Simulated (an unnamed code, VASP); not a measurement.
# Cross-check of SnS2 (Berndtite-2T) between VASP and the unnamed code, part 2 of 2

One calculation is typed for both programs; each brings its own data sets. How far apart do they land? The cell is taken from a series of runs on this material, whose earlier steps may have relaxed, scaled, displaced or heated it; both programs get it as it stands.

VASP 6.6.1 and the unnamed code.

So far: Set-up; VASP: zone-centre phonons, RPBE.

## 3. The unnamed code: zone-centre phonons, RPBE

Level of this step: the unnamed code beside VASP: Kohn-Sham DFT, plane waves, RPBE (unnamed code).

The unnamed code runs on its default PAW (the set named soft_2) files.

The same cell, functional and mesh now go to the unnamed code, which takes its cutoff from its data sets.

File input.yaml:

```yaml
crystal:
  lattice:
    - [3.738755217, 0.0, 0.0]
    - [-1.8693776085, 3.2378569964, 0.0]
    - [0.0, 0.0, 7.818161753]
  atoms:
    - { symbol: Sn, position: [0.0, 0.0, 0.0] }
    - { symbol: S, position: [0.3333333333, 0.6666666667, 0.1893088625] }
    - { symbol: S, position: [0.6666666667, 0.3333333333, 0.8106911375] }
kpoints:
  mp_grid: { grid: [9, 9, 4] }
hamiltonian:
  xc: rpbe
scf:
  occupations: { method: fixed }
output:
  eigenvalues: true
phonons:
  method: dfpt
```

On the command line:

```bash
> dft run input.yaml --threads 8 --pin off --max-ram 14336MiB --backend cpu --events-out ev --progress --plain --runs-dir out
```

Numbers of over 12 decimals in the logs are rounded to 6 here.

The log of the run:

```text
Engine: dft, x86_64-unknown-linux-gnu
Pseudopotentials: kind: paw
Pseudopotential: Sn, paw, valence charge 14, recommended cutoff 420 eV (normal), Sn.paw
Pseudopotential: S, paw, valence charge 6, recommended cutoff 420 eV (normal), S.paw
Functional definition: RPBE
  parameter kappa = 0.804
  parameter beta = 0.066725
  exchange = rpbe_x(kappa = kappa, mu = beta*pi^2/3)
  correlation = pbe_c(beta = beta)
Crystal: 3 atoms, lattice volume = 94.643 Å³
Basis set: ecut = 420 eV, 1827 PW (Γ), exchange–correlation on 50×50×108 points (8 copies of the dense FFT grid, shifted against one another)
Bands: 17, of which v1, the nominal top of the filled ones, is band 13 counted from 1 (12 counted from 0)
Symmetry: 12 space group operations
k-points: 95 of 324 (irreducible under 2 space group operations, time reversal used)
Non-local potential: Sn, projectors of the file, l = 0: 2, l = 1: 2, l = 2: 2, l = 3: 2
Non-local potential: S, projectors of the file, l = 0: 2, l = 1: 2, l = 2: 2
PAW form: soft (Blöchl's): semilocal exchange-correlation on the pseudo side does not see the compensation charge
PAW frozen core: Sn, regenerated for the run's functional, and the local potential with it (the file was generated under x = pbe(κ = 0.804, μ = 0.219515), c = pbe(β = 0.066725))
PAW frozen core: S, regenerated for the run's functional, and the local potential with it (the file was generated under x = pbe(κ = 0.804, μ = 0.219515), c = pbe(β = 0.066725))
PAW one-centre angular grid: Sn, 590 points (default); XC on 64 Gauss nodes
PAW one-centre angular grid: S, 110 points (default); XC on 64 Gauss nodes
Initial density: superposition of atomic densities (neutral atoms: chi_scale 0, normalization atom), corrected by the library's trained network
Initial wavefunctions: pseudopotential atomic-orbital guess
Functional: x = rpbe, c = pbe(β = 0.066725)
SCF iter   1: F=—  HF=-7845.067206 eV  |F-HF|=—  |Δ(HF+E_count)|=         —  Δρ=2.93e-3  dr2=1.06e-2  ethr=1.77e-3  ⟨swp⟩=5.0  Hψ=7638  notcnv=0  defer=169
preconditioner: auto → Resta (q_TF=auto, 2.200 Å⁻¹)  ε∞=2.5  [insulator: Δε(μ)=1.677 eV  Ē_g=15.843 eV  n_scr=22 (ndim 8)  ℏωp=19.5 eV  f_vac=0.262  ε∞_Penn≈2.5]
SCF iter   2: F=—  HF=-7845.064837 eV  |F-HF|=—  |Δ(HF+E_count)|=   2.37e-3  Δρ=1.28e-3  dr2=1.05e-3  ethr=4.06e-5  ⟨swp⟩=2.9  Hψ=3731  notcnv=0  defer=188
SCF iter   3: F=—  HF=-7845.064598 eV  |F-HF|=—  |Δ(HF+E_count)|=   2.39e-4  Δρ=4.75e-4  dr2=1.61e-4  ethr=4.04e-6  ⟨swp⟩=2.1  Hψ=2302  notcnv=0  defer=187
SCF iter   4: F=—  HF=-7845.064535 eV  |F-HF|=—  |Δ(HF+E_count)|=   6.31e-5  Δρ=7.46e-5  dr2=7.45e-6  ethr=6.21e-7  ⟨swp⟩=2.0  Hψ=2309  notcnv=0  defer=187
SCF iter   5: F=—  HF=-7845.064532 eV  |F-HF|=—  |Δ(HF+E_count)|=   2.93e-6  Δρ=2.81e-5  dr2=9.92e-7  ethr=2.87e-8  ⟨swp⟩=2.5  Hψ=2752  notcnv=0  defer=117
SCF iter   6: F=—  HF=-7845.064532 eV  |F-HF|=—  |Δ(HF+E_count)|=   3.13e-7  Δρ=6.61e-6  dr2=9.69e-8  ethr=3.82e-9  ⟨swp⟩=2.0  Hψ=2769  notcnv=0  defer=13
SCF iter   7: F=—  HF=-7845.064533 eV  |F-HF|=—  |Δ(HF+E_count)|=   1.19e-7  Δρ=1.90e-6  dr2=3.49e-9  ethr=3.73e-10  ⟨swp⟩=2.0  Hψ=2357  notcnv=0  defer=13
SCF iter   8: F=—  HF=-7845.064533 eV  |F-HF|=—  |Δ(HF+E_count)|=   4.35e-9  Δρ=2.57e-7  dr2=1.81e-10  ethr=1.34e-11  ⟨swp⟩=2.0  Hψ=2378  notcnv=0  defer=13
SCF iter   9: F=-7845.064533 eV  HF=-7845.064533 eV  |F-HF|=9.09e-13  |Δ(HF+E_count)|=  3.27e-11  Δρ=5.92e-8  dr2=5.14e-12  ethr=1.00e-12  ⟨swp⟩=9.5  Hψ=11026  notcnv=0
SCF 1 converged in 9 iterations: F = -7845.064533 eV  dr2 = 5.14e-12
  greatest PAW one-centre occupation: 0.993 electrons in one spin orbital (limit 2), on the Sn atom at site 0 (counted from 0), in its partial waves of l = 2
DFPT response loops at Γ: preconditioner auto → none (the input reference at scf.mixing.eps_inf says where Resta's filter doesn't serve); β = 0.50; Broyden in place of MSR1
SCF converged after 9 iterations
Free energy (F): -7845.064533 eV
Harris-Foulkes:  -7845.064533 eV  (|F-HF|=9.09e-13)
Internal energy: -7845.064533 eV  (E = F + TS)
E sigma→0 (E₀):  -7845.064533 eV
Fermi energy:    2.650161 eV
--- Per-component energies (eV) ---
  E_band       = -210.719197
  E_kinetic    = 397.570811
  E_local      = -2710.723964  (includes V_loc(G=0)·N_el)
  E_nonlocal   = 25.207166
  E_hartree    = 1358.947960
  E_xc         = -574.684783
  E_vxc        = -266.357192  (∫ρ·V_xc dr)
  E_paw        = -5357.741047  (= ΣΔE_a)
  E_vpaw       = -374.311919  (= ΣTr[D̂ρ^β])
  E_aug_tail   = 0.000003  (compensation charges beyond the density's cutoff)
  E_ewald      = -983.593820
  E_core_change = -0.046859  (= ΣΔE_core)
  E_smearing   = -0.000000  (= −TS)
  E_closure    = 0.000000  (closes the sum)
  Σ components = -7845.064533   (vs F -7845.064533, Δ=0.00e0)
--- Band table (eV; the first three rows and the last of 95) ---
  k-point 0: bands = [... 9 lower, 2.2026, 2.2026, 2.5486, 2.5486, 4.8038, 6.5133, 8.0677, 8.0677]
  k-point 1: bands = [... 9 lower, 2.2019, 2.2019, 2.5497, 2.5497, 4.9412, 6.5098, 8.0637, 8.0637]
  k-point 2: bands = [... 9 lower, 2.2011, 2.2011, 2.5508, 2.5508, 5.0715, 6.5057, 8.0598, 8.0598]
  k-point 94: bands = [... 9 lower, -0.1162, 0.8946, 1.8452, 2.4720, 5.3568, 8.2600, 9.1077, 9.3239]
--- Phonons (Γ-DFPT): 4 representative perturbations + reference, on 95 of 324 k-points (Σ response iterations 12) ---
  k mesh reduced under 2 symmetry operations, with k and −k counted as one. Each operation leaves every solved perturbation unchanged. A smaller set is not used because it would not reduce the number of displacements times k-points to solve
  ASR residual: 1.504e-4 → 0.000e0 eV/Å²; symmetrization residual: 1.038e-5 eV/Å²
  ASR residual per site (eV/Å²): 1.50e-4 8.79e-5 8.79e-5
  Γ frequencies (cm⁻¹): 0.00 0.00 0.00 183.24 183.24 186.57 186.57 288.79 330.05
  non-analytic LO–TO correction: not included (Born effective charges unavailable; polar crystals: no LO–TO splitting at Γ)
```

Run time: 5.3 s. Hardware: 8 threads of Intel Xeon 6975P-C (Granite Rapids), shared host; peak memory 0.87 GiB.

## 4. Differences

Known differences besides the potentials themselves: fixed occupations in the unnamed code, narrow Gaussian smearing in VASP; the cutoff is 420 eV in the unnamed code and 500 eV in VASP; the unnamed code makes its cores anew for this functional, VASP keeps those of its PBE data sets. Total energies have different zeros and are not compared.

Both answers:

```
                  quantity  unnamed  VASP  difference
optical mode 1 to 2 (cm⁻¹)   183.2  181.6     +0.92 %
optical mode 3 to 4 (cm⁻¹)   186.6  184.9     +0.93 %
     optical mode 5 (cm⁻¹)   288.8  288.8     -0.01 %
     optical mode 6 (cm⁻¹)   330.1  331.0     -0.29 %
```

Modes are paired by rising frequency, not by their patterns, so a pair may set unlike modes beside each other; they are those without the splitting of longitudinal modes.

## 5. Outcome

| Quantity | Value |
| --- | --- |
| r.m.s. difference of the optical zone-centre modes, each program's sorted by frequency (zone-centre phonons, RPBE) | 1.4 cm⁻¹ |
| difference in optical mode 3 to 4 (zone-centre phonons, RPBE) | +0.9 % |

The r.m.s. difference of the optical zone-centre modes, each program's sorted by frequency is 1.4 cm⁻¹ (zone-centre phonons, RPBE). Among the rows given in per cent, the largest difference of the zone-centre phonons, RPBE pair is in optical mode 3 to 4, +0.9 %. Such differences can come from data sets, numerical settings and the points named under the comparisons, not from the functional's error against experiment.

[Lines on the potential files, build, host, timing and source positions are cut from VASP's logs without a mark.]

[Logs are printed without paths, hosts, clocks, repeated set-up lines and the standing remarks that a program may print on its own settings, such as how far it seeks lower states.]

[Hosts, paths, dates, database ids (printed as entryN), source tags and the programs' standing remarks are cut or masked in the printed files.]

[VASP runs that did not converge can be left out without a line of their own.]
